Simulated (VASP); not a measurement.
# TaCo (Pm-3m) in VASP: a series of runs

The runs below take TaCo through single point, with r2SCAN.

Everything below comes from runs of VASP 6.6.1. Logs are shortened: lines on timing, memory, paths and dates and some standing lists are left out, and cuts for length are marked.

**1. The cell of the first run**

It takes space group Pm-3m (No. 221, cubic). Conventional cell: a = 3.068 Å, b = 3.068 Å, c = 3.068 Å, α = 90.00°, β = 90.00°, γ = 90.00°. Within 3.5 Å of Ta (site symmetry m-3m) lie 8 Co at 2.66 Å and 6 Ta at 3.07 Å. Co (site symmetry m-3m) has 8 Ta at 2.66 Å and 6 Co at 3.07 Å within 3.5 Å.

**2. Single point, r2SCAN, collinear spin, ferromagnetic start**

POSCAR

```
TaCo
1.0
    3.0683990000      0.0000000000      0.0000000000
    0.0000000000      3.0683990000      0.0000000000
    0.0000000000      0.0000000000      3.0683990000
Ta Co
1 1
Direct
    0.0000000000      0.0000000000      0.0000000000
    0.5000000000      0.5000000000      0.5000000000
```

INCAR.step1

```
PREC = Accurate ; ENCUT = 520
ISMEAR = 0 ; SIGMA = 0.1
LREAL = False ; LASPH = True
NELM = 150 ; ISPIN = 2
MAGMOM = 1 3 ; LMAXMIX = 4
NBANDS = 21 ; GGA = PE
ALGO = Normal ; EDIFF = 1E-4
LWAVE = True ; LCHARG = False
```

INCAR.step2

```
PREC = Accurate ; ENCUT = 520
EDIFF = 1E-7 ; ISMEAR = 0
SIGMA = 0.1 ; LREAL = False
LASPH = True ; NELM = 150
ALGO = Normal ; ISIF = 2
LWAVE = False ; LCHARG = False
ISPIN = 2 ; MAGMOM = 1 3
LORBIT = 11 ; LMAXMIX = 4
METAGGA = R2SCAN ; LMIXTAU = True
NBANDS = 21 ; ISTART = 1
```

KPOINTS

```
Automatic mesh
0
Gamma
  6 6 6
```

Potentials or basis: VASP PAW PBE potentials, release 64 (Ta_pv, Co).

The run is started by

```sh
$ cat potpaw_PBE.64/Ta_pv/POTCAR potpaw_PBE.64/Co/POTCAR > POTCAR
$ cp INCAR.step1 INCAR
$ mpirun -np 1 vasp_std > vasp.out
$ cp INCAR.step2 INCAR
$ mpirun -np 1 vasp_std > vasp.out
```

OUTCAR:

```text
PREC = Accurate
   ENCUT = 520
   EDIFF = 1E-7
   ISMEAR = 0
   LREAL = False
   LASPH = True
   NELM = 150
   ISIF = 2
   ISPIN = 2
   LORBIT = 11
   METAGGA = R2SCAN
   ISTART = 1

 ion  position               nearest neighbor table
   1  0.000  0.000  0.000-   2 2.66   2 2.66   2 2.66   2 2.66   2 2.66   2 2.66   2 2.66   2 2.66

   2  0.500  0.500  0.500-   1 2.66   1 2.66   1 2.66   1 2.66   1 2.66   1 2.66   1 2.66   1 2.66

  LATTYP: Found a simple cubic cell.
 ALAT       =     3.0683990000

  Lattice vectors:

 A1 = (   3.0683990000,   0.0000000000,   0.0000000000)
 A2 = (   0.0000000000,   3.0683990000,   0.0000000000)
 A3 = (   0.0000000000,   0.0000000000,   3.0683990000)

Analysis of symmetry for initial positions (statically):
=====================================================================
 Subroutine PRICEL returns:
 Original cell was already a primitive cell.

 Routine SETGRP: Setting up the symmetry group for a
 simple cubic supercell.

 Subroutine GETGRP returns: Found 48 space group operations
 (whereof 48 operations were pure point group operations)
 out of a pool of 48 trial point group operations.

The static configuration has the point symmetry O_h .

Analysis of symmetry for dynamics (positions and initial velocities):
=====================================================================
 Subroutine PRICEL returns:
 Original cell was already a primitive cell.

 Routine SETGRP: Setting up the symmetry group for a
 simple cubic supercell.

 Subroutine GETGRP returns: Found 48 space group operations
 (whereof 48 operations were pure point group operations)
 out of a pool of 48 trial point group operations.

The dynamic configuration has the point symmetry O_h .

Analysis of structural, dynamic, and magnetic symmetry:
=====================================================================
 Subroutine PRICEL returns:
 Original cell was already a primitive cell.

 Routine SETGRP: Setting up the symmetry group for a
 simple cubic supercell.

 Subroutine GETGRP returns: Found 48 space group operations
 (whereof 48 operations were pure point group operations)
 out of a pool of 48 trial point group operations.

The overall configuration has the point symmetry O_h .

 Subroutine INISYM returns: Found 48 space group operations
 (whereof 48 operations are pure point group operations),
 and found     1 'primitive' translations

----------------------------------------------------------------------------------------

                                     Primitive cell

  volume of cell :      28.8892

  direct lattice vectors                    reciprocal lattice vectors
     3.068399000  0.000000000  0.000000000     0.325902857  0.000000000  0.000000000
     0.000000000  3.068399000  0.000000000     0.000000000  0.325902857  0.000000000
     0.000000000  0.000000000  3.068399000     0.000000000  0.000000000  0.325902857

  length of vectors
     3.068399000  3.068399000  3.068399000     0.325902857  0.325902857  0.325902857

  position of ions in fractional coordinates (direct lattice)
     0.000000000  0.000000000  0.000000000
     0.500000000  0.500000000  0.500000000

  ion indices of the primitive-cell ions
   primitive index   ion index
                 1           1
                 2           2

----------------------------------------------------------------------------------------

 KPOINTS: Automatic mesh

Automatic generation of k-mesh.
 Grid dimensions read from file:
 generate k-points for:    6    6    6

 Generating k-lattice:

  Cartesian coordinates                     Fractional coordinates (reciprocal lattice)
     0.054317143  0.000000000  0.000000000     0.166666667  0.000000000  0.000000000
     0.000000000  0.054317143  0.000000000     0.000000000  0.166666667  0.000000000
     0.000000000  0.000000000  0.054317143     0.000000000  0.000000000  0.166666667

  Length of vectors
     0.054317143  0.054317143  0.054317143

  Shift w.r.t. Gamma in fractional coordinates (k-lattice)
     0.000000000  0.000000000  0.000000000

 Subroutine IBZKPT returns following result:
 ===========================================

 Found     20 irreducible k-points:

 Following reciprocal coordinates:
            Coordinates               Weight
  0.000000  0.000000  0.000000      1.000000
  0.166667  0.000000  0.000000      6.000000
  0.333333  0.000000  0.000000      6.000000
  0.500000  0.000000  0.000000      3.000000
  0.166667  0.166667  0.000000     12.000000
  0.333333  0.166667  0.000000     24.000000
[... 12 lines left out ...]
  0.500000  0.500000  0.333333      6.000000
  0.500000  0.500000  0.500000      1.000000
   k-points           NKPTS =     20   k-points in BZ     NKDIM =     20   number of bands    NBANDS=     21
   number of dos      NEDOS =    301   number of ions     NIONS =      2
   total plane-waves  NPLWV =  13824
   dimension x,y,z NGX =    24 NGY =   24 NGZ =   24
   dimension x,y,z NGXF=    48 NGYF=   48 NGZF=   48
   ions per type =               1   1
   NGX,Y,Z   is equivalent  to a cutoff of  13.00, 13.00, 13.00 a.u.
   NGXF,Y,Z  is equivalent  to a cutoff of  26.01, 26.01, 26.01 a.u.
 SYSTEM =  unknown system
   PREC   = accura    normal or accurate (medium, high low for compatibility)
   ISTART =      1    job   : 0-new  1-cont  2-samecut
   ICHARG =      0    charge: 1-file 2-atom 10-const
   ISPIN  =      2    spin polarized calculation?
   LNONCOLLINEAR =      F non collinear calculations
   LSORBIT =      F    spin-orbit coupling
   LASPH  =      T    aspherical Exc in radial PAW
   ENCUT  =  520.0 eV  38.22 Ry    6.18 a.u.   5.71  5.71  5.71*2*pi/ulx,y,z
   NELM   =    150;   NELMIN=  2; NELMDL=  0     # of ELM steps
   EDIFF  = 0.1E-06   stopping-criterion for ELM
   LREAL  =      F    real-space projection
   EDIFFG = 0.1E-05   stopping-criterion for IOM
   NSW    =      0    number of steps for IOM
   IBRION =     -1    ionic relax: 0-MD 1-quasi-New 2-CG
   NFREE  =      0    steps in history (QN), initial steepest desc. (CG)
   ISIF   =      2    stress and relaxation
   ISYM   =      2    0-nonsym 1-usesym 2-fastsym
   POTIM  = 0.5000    time-step for ionic-motion
   TEBEG  =    0.0;   TEEND  =   0.0 temperature during run
   PSTRESS=    0.0 pullay stress
   NELECT =      20.0000    total number of electrons
   NUPDOWN=      -1.0000    fix difference up-down
   EMIN   =  10.00;   EMAX   =-10.00  energy-range for DOS
   EFERMI =   0.00;   METHOD = LEGACY
   ISMEAR =     0;   SIGMA  =   0.10  broadening in eV -4-tet -1-fermi 0-gaus
   EFERMI_NEDOS =   21; number of points for ismear=-14 and -15
   IALGO  =     38    algorithm
   IMIX   =      4    mixing-type and parameters
     AMIX     =   0.40;   BMIX     =  1.00
     AMIX_MAG =   1.60;   BMIX_MAG =  1.00
  volume/ion in A,a.u.               =      14.44        97.48
  Fermi-wavevector in a.u.,A,eV,Ry     =   1.448237  2.736771 28.536732  2.097391
  Thomas-Fermi vector in A             =   2.566101
   LORBIT       =     11    0 simple, 1 ext, 2 COOP (PROOUT), +10 PAW based schemes
   METAGGA = R2SCAN    functional components
   LHFCALC =     F    Hartree Fock is set to
   AEXX    =    0.0000 exact exchange contribution
   IVDW    =     0    specifies the selected vdW correction
   LEPSILON=     F    determine dielectric tensor
   LRPA    =     F    only Hartree local field effects (RPA)
 spin polarized calculation
 Gauss-broadening in eV      SIGMA  =   0.10
  energy-cutoff  :      520.00
  volume of cell :       28.89
 maximum number of plane-waves:       804
 NGX is ok and might be reduce to    24
   NGX = 11   NGY = 11   NGZ = 11

 number of electron      20.0000013 magnetization       1.9166244

 Free energy of the ion-electron system (eV)
  ---------------------------------------------------
  ext. energy  EPLUGINS =         0.00000000
  ---------------------------------------------------
  free energy    TOTEN  =       -62.24853995 eV

  energy without entropy =      -62.24722698  energy(sigma->0) =      -62.24788346

 E-fermi :   7.7986     XC(G=0): -14.1034

 val. band max:        7.7494240138   @ k =   0.3333   0.3333   0.0000
 cond. band min:       8.0327629091   @ k =   0.5000   0.5000   0.0000
 fundamental gap:      0.2833388953
 Fermi energy:         7.7985734457

 spin component 1

 k-point     1 :       0.0000    0.0000    0.0000
  band No.  band energies     occupation
      1     -27.8317      1.00000
      2     -27.8317      1.00000
      3     -27.8317      1.00000
      4      -1.6323      1.00000
      5       2.0968      1.00000
      6       2.0969      1.00000
[... 13 lines left out ...]
     20      25.5794      0.00000
     21      25.5796      0.00000
[... 433 lines left out ...]
 k-point    20 :       0.5000    0.5000    0.5000
  band No.  band energies     occupation
      1     -28.1935      1.00000
      2     -28.1935      1.00000
      3     -28.1935      1.00000
      4       4.3132      1.00000
      5       4.3132      1.00000
      6       4.3132      1.00000
[... 13 lines left out ...]
     20      21.8597      0.00000
     21      21.8597      0.00000
 Fermi energy:         7.7985734457

 spin component 2

 k-point     1 :       0.0000    0.0000    0.0000
  band No.  band energies     occupation
      1     -27.6386      1.00000
      2     -27.6386      1.00000
      3     -27.6386      1.00000
      4      -1.6428      1.00000
      5       3.7317      1.00000
      6       3.7321      1.00000
[... 13 lines left out ...]
     20      26.1418      0.00000
     21      26.1421      0.00000
[... 433 lines left out ...]
 k-point    20 :       0.5000    0.5000    0.5000
  band No.  band energies     occupation
      1     -27.9853      1.00000
      2     -27.9853      1.00000
      3     -27.9853      1.00000
      4       4.3367      1.00000
      5       4.3367      1.00000
      6       4.3367      1.00000
[... 13 lines left out ...]
     20      22.0824      0.00000
     21      22.0824      0.00000

------------------------ aborting loop because EDIFF is reached ----------------------------------------

  FORCE on cell =-STRESS in cart. coord.  units (eV):
  Direction    XX          YY          ZZ          XY          YZ          ZX
  --------------------------------------------------------------------------------------
  -------------------------------------------------------------------------------------
  Total        0.1027679      0.1027679      0.1027679      0.0000000     -0.0000000      0.0000000
  in kB        5.6994431      5.6994431      5.6994431      0.0000000     -0.0000000      0.0000000
  external PRESSURE =       5.6994431 kB  Pullay stress =       0.0000000 kB

 VOLUME and BASIS-vectors are now :
 -----------------------------------------------------------------------------
  energy-cutoff  :      520.00
  volume of cell :       28.89
      direct lattice vectors                 reciprocal lattice vectors
     3.068399000  0.000000000  0.000000000     0.325902857  0.000000000  0.000000000
     0.000000000  3.068399000  0.000000000     0.000000000  0.325902857  0.000000000
     0.000000000  0.000000000  3.068399000     0.000000000  0.000000000  0.325902857

 POSITION                                       TOTAL-FORCE (eV/Angst)
 -----------------------------------------------------------------------------------
      0.00000      0.00000      0.00000         0.000000      0.000000      0.000000
      1.53420      1.53420      1.53420         0.000000      0.000000      0.000000
 -----------------------------------------------------------------------------------
    total drift:                                0.000000      0.000000     -0.000000

  FREE ENERGIE OF THE ION-ELECTRON SYSTEM (eV)
  ---------------------------------------------------
  free  energy   TOTEN  =       -62.2485399473 eV

  energy  without entropy=      -62.2472269767  energy(sigma->0) =      -62.24788346

 total charge

# of ion       s       p       d       tot
------------------------------------------
    1        0.378   6.214   2.267   8.859
    2        0.546   0.570   7.225   8.341
--------------------------------------------------
tot          0.924   6.785   9.491  17.200

 magnetization (x)

# of ion       s       p       d       tot
------------------------------------------
    1       -0.000  -0.008   0.243   0.235
    2        0.041   0.016   1.621   1.678
--------------------------------------------------
tot          0.041   0.007   1.864   1.912
```

Run time: 1.9 min. Hardware: 1 thread of Oxide Virtual Turin-like, shared host; peak memory 0.14 GiB.

Results:

* Free energy: -62.2485 eV
* Pressure: 0.6 GPa
* Net moment: 1.92 μB per cell
* Site moments: Ta +0.23; Co +1.68 μB
* Valence electrons inside the program's atomic spheres: Ta 8.86; Co 8.34

Levels at points of the mesh, in eV from the Fermi level:
Spin up:
| k point | band 8 | band 9 | band 10 | band 11 | band 12 | band 13 | band 14 | band 15 |
| --- | --- | --- | --- | --- | --- | --- | --- | --- |
| (0.00, 0.00, 0.00) | -2.82 | -2.82 | -0.67 | -0.67 | 4.24 | 4.24 | 4.24 | 8.33 |
| (0.50, 0.00, 0.00) | -2.86 | -2.48 | -2.04 | -1.89 | 0.53 | 0.53 | 3.77 | 5.83 |
| (0.50, 0.50, 0.00) | -3.06 | -2.24 | 0.27 | 0.27 | 0.42 | 3.18 | 3.18 | 5.40 |
| (0.50, 0.50, 0.50) | -3.42 | -3.42 | -3.04 | -3.04 | 5.32 | 5.59 | 5.59 | 7.88 |
Spin down:
| k point | band 5 | band 6 | band 7 | band 8 | band 9 | band 10 | band 11 | band 12 | band 13 | band 14 |
| --- | --- | --- | --- | --- | --- | --- | --- | --- | --- | --- |
| (0.00, 0.00, 0.00) | -4.07 | -4.07 | -1.77 | -1.77 | -1.77 | 1.92 | 1.92 | 4.55 | 4.55 | 4.55 |
| (0.50, 0.00, 0.00) | -4.20 | -1.77 | -1.77 | -1.49 | -1.31 | -1.16 | 0.67 | 0.67 | 1.41 | 3.95 |
| (0.50, 0.50, 0.00) | -4.76 | -2.91 | -2.91 | 0.23 | 0.23 | 1.07 | 1.12 | 1.36 | 3.67 | 3.67 |
| (0.50, 0.50, 0.50) | -3.46 | -3.46 | -2.54 | -2.54 | -2.54 | 1.11 | 1.11 | 6.03 | 6.06 | 6.06 |

Caveat: the PAW data sets were made with another functional, which shifts forces and pressure a little; spin-orbit coupling is left out, which moves the levels of the heavy elements.

(Continued in part 2 of 3.)
